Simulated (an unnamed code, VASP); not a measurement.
# Cross-check of Ga2O3 (C2/m) between VASP and the unnamed code

Wanted: the spread between two codes on one cell, functional and k mesh. The cell is taken from a series of runs on this material, whose earlier steps may have relaxed, scaled, displaced or heated it; both programs get it as it stands.

Calculated with the unnamed code; plane waves, with VASP 6.6.1 beside it; PBE0 form with 23.3 % exact exchange.

## (1) Starting point

The cell holds 60 atoms: 24 Ga and 36 O. Its edges and angles: a = 12.456 Å, b = 9.250 Å, c = 5.877 Å, α = 90.0°, β = 103.7°, γ = 90.0°.

## (2) VASP: single point, PBE0 form with 23.3 % exact exchange

A single point takes one fixed geometry, so differences don't come from the geometry; what else differs is listed under the comparison.

Lines of VASP's logs that name or quote its potential files are left out.

The run reads the wave functions of an earlier VASP run, which isn't shown here.

The input, INCAR:

```
SYSTEM = Ga2O3
PREC = Accurate
ENCUT = 520
EDIFF = 1E-06
NELM = 100
ISMEAR = -1
SIGMA = 0.01
LREAL = Auto
ALGO = Normal
LHFCALC = .TRUE.
AEXX = 0.233
GGA = PE
LASPH = .TRUE.
NBANDS = 306
PRECFOCK = Fast
LORBIT = 11
LWAVE = .FALSE.
LCHARG = .FALSE.
ISIF = 2
```

The input, POSCAR:

```
Ga2O3
1.0
   12.4559539900      0.0000000000      0.0134573200
    0.0000000000      9.2496623100      0.0000000000
   -1.3977174700      0.0000000000      5.7085769700
Ga O
24 36
Direct
    0.3422600000      0.0000000000      0.6844900000
    0.8422600000      0.1666700000      0.6844900000
    0.1577400000      0.1666700000      0.3155100000
    0.6577400000      0.0000000000      0.3155100000
    0.4107700000      0.1666700000      0.2053500000
    0.9107700000      0.0000000000      0.2053500000
    0.0892300000      0.0000000000      0.7946500000
    0.5892300000      0.1666700000      0.7946500000
    0.3422600000      0.3333300000      0.6844900000
    0.8422600000      0.5000000000      0.6844900000
    0.1577400000      0.5000000000      0.3155100000
    0.6577400000      0.3333300000      0.3155100000
    0.4107700000      0.5000000000      0.2053500000
    0.9107700000      0.3333300000      0.2053500000
    0.0892300000      0.3333300000      0.7946500000
    0.5892300000      0.5000000000      0.7946500000
    0.3422600000      0.6666700000      0.6844900000
    0.8422600000      0.8333300000      0.6844900000
    0.1577400000      0.8333300000      0.3155100000
    0.6577400000      0.6666700000      0.3155100000
    0.4107700000      0.8333300000      0.2053500000
    0.9107700000      0.6666700000      0.2053500000
    0.0892300000      0.6666700000      0.7946500000
    0.5892300000      0.8333300000      0.7946500000
    0.0045800000      0.1666700000      0.7415600000
    0.5045800000      0.0000000000      0.7415600000
    0.4954200000      0.0000000000      0.2584400000
    0.9954200000      0.1666700000      0.2584400000
    0.3253200000      0.1666700000      0.4321100000
    0.8253200000      0.0000000000      0.4321100000
    0.1746800000      0.0000000000      0.5678900000
    0.6746800000      0.1666700000      0.5678900000
    0.1586500000      0.0000000000      0.1100800000
    0.6586500000      0.1666700000      0.1100800000
    0.3413500000      0.1666700000      0.8899200000
    0.8413500000      0.0000000000      0.8899200000
    0.0045800000      0.5000000000      0.7415600000
    0.5045800000      0.3333300000      0.7415600000
    0.4954200000      0.3333300000      0.2584400000
    0.9954200000      0.5000000000      0.2584400000
    0.3253200000      0.5000000000      0.4321100000
    0.8253200000      0.3333300000      0.4321100000
    0.1746800000      0.3333300000      0.5678900000
    0.6746800000      0.5000000000      0.5678900000
    0.1586500000      0.3333300000      0.1100800000
    0.6586500000      0.5000000000      0.1100800000
    0.3413500000      0.5000000000      0.8899200000
    0.8413500000      0.3333300000      0.8899200000
    0.0045800000      0.8333300000      0.7415600000
    0.5045800000      0.6666700000      0.7415600000
    0.4954200000      0.6666700000      0.2584400000
    0.9954200000      0.8333300000      0.2584400000
    0.3253200000      0.8333300000      0.4321100000
    0.8253200000      0.6666700000      0.4321100000
    0.1746800000      0.6666700000      0.5678900000
    0.6746800000      0.8333300000      0.5678900000
    0.1586500000      0.6666700000      0.1100800000
    0.6586500000      0.8333300000      0.1100800000
    0.3413500000      0.8333300000      0.8899200000
    0.8413500000      0.6666700000      0.8899200000
```

The input, KPOINTS:

```
Automatic mesh
0
Gamma
1 1 2
0 0 0
```

PAW data sets: Ga_d and O (PBE family, release 64).

On the command line:

```console
export OMP_NUM_THREADS=3
mpirun -np 1 vasp_std
```

Numbers of over 12 decimals in the logs are rounded to 6 here.

Log:

```text
[banner, memory and clock lines left out]
running    1 mpi-ranks, on    1 nodes
[...]
Offloading initialized ...    1 GPUs detected
[...]
LDA part: xc-table for (Slater+PW92), standard interpolation
 found WAVECAR, reading the header
 POSCAR, INCAR and KPOINTS ok, starting setup
[...]
reading WAVECAR
 the WAVECAR file was read successfully
 initial charge from wavefunction
 entering main loop
       N       E                     dE             d eps       ncg     rms          rms(c)
DAV:   1    -0.469459921567E+03   -0.46946E+03   -0.13088E+01  1712   0.242E+01    0.250E+00
DAV:   2    -0.469722602321E+03   -0.26268E+00   -0.27784E+00  1560   0.614E+00    0.177E+00
DAV:   3    -0.469704893496E+03    0.17709E-01   -0.40223E-01  1664   0.187E+00    0.117E+00
DAV:   4    -0.469690151912E+03    0.14742E-01   -0.35368E-02  1624   0.560E-01    0.732E-01
[...]
DAV:  11    -0.469682457079E+03    0.67580E-05   -0.20727E-05  1456   0.365E-02    0.157E-02
DAV:  12    -0.469682454725E+03    0.23543E-05   -0.10928E-05  1232   0.195E-02    0.931E-03
DAV:  13    -0.469682453729E+03    0.99518E-06   -0.49551E-06  1016   0.168E-02
   1 F= -.46968245E+03 E0= -.46968245E+03  d E =-.130833E-11
```

From OUTCAR (step 2):

```text
  Total      -25.2862686    -22.9259204    -25.3663354      0.0000000      0.0000000     -1.1422802
  in kB      -61.5814240    -55.8331025    -61.7764162      0.0000000      0.0000000     -2.7818751
  external PRESSURE =     -59.7303142 kB  Pullay stress =       0.0000000 kB

 POSITION                                       TOTAL-FORCE (eV/Angst)
 -----------------------------------------------------------------------------------
      3.30645      0.00000      3.91207        -0.012401      0.000000      0.024030
      9.53443      1.54164      3.91880        -0.012429     -0.001295      0.026078
      1.52381      1.54164      1.80324         0.012429     -0.001295     -0.026078
      7.75179      0.00000      1.80996         0.012401      0.000000     -0.024030
      4.82951      1.54164      1.17778         0.004138     -0.000910      0.004596
     11.05749      0.00000      1.18451         0.008381      0.000000      0.004041
      0.00075      0.00000      4.53752        -0.008381      0.000000     -0.004041
      6.22873      1.54164      4.54425        -0.004138     -0.000910     -0.004596
      3.30645      3.08319      3.91207        -0.012429      0.001295      0.026078
      9.53443      4.62483      3.91880        -0.012401      0.000000      0.024030
      1.52381      4.62483      1.80324         0.012401      0.000000     -0.024030
      7.75179      3.08319      1.80996         0.012429      0.001295     -0.026078
      4.82951      4.62483      1.17778         0.008381      0.000000      0.004041
     11.05749      3.08319      1.18451         0.004138      0.000910      0.004596
[...]
-----------------------------------------------------------------------------------
    total drift:                                0.000078     -0.000082     -0.000022

  FREE ENERGIE OF THE ION-ELECTRON SYSTEM (eV)
  ---------------------------------------------------
  free  energy   TOTEN  =      -469.6824537294 eV

  energy  without entropy=     -469.6824537294  energy(sigma->0) =     -469.68245373

[... 2 further parts left out ...]
```

The run ends at a pressure of -5.97 GPa, with forces up to 0.029 eV/Å.

(Part 1 of 2 ends here.)

[Lines on the potential files, build, host, timing and source positions are cut from VASP's logs without a mark.]

[Logs are printed without paths, hosts, clocks, repeated set-up lines and the standing remarks that a program may print on its own settings, such as how far it seeks lower states.]

[Hosts, paths, dates, database ids (printed as entryN), source tags and the programs' standing remarks are cut or masked in the printed files.]

[VASP runs that did not converge can be left out without a line of their own.]
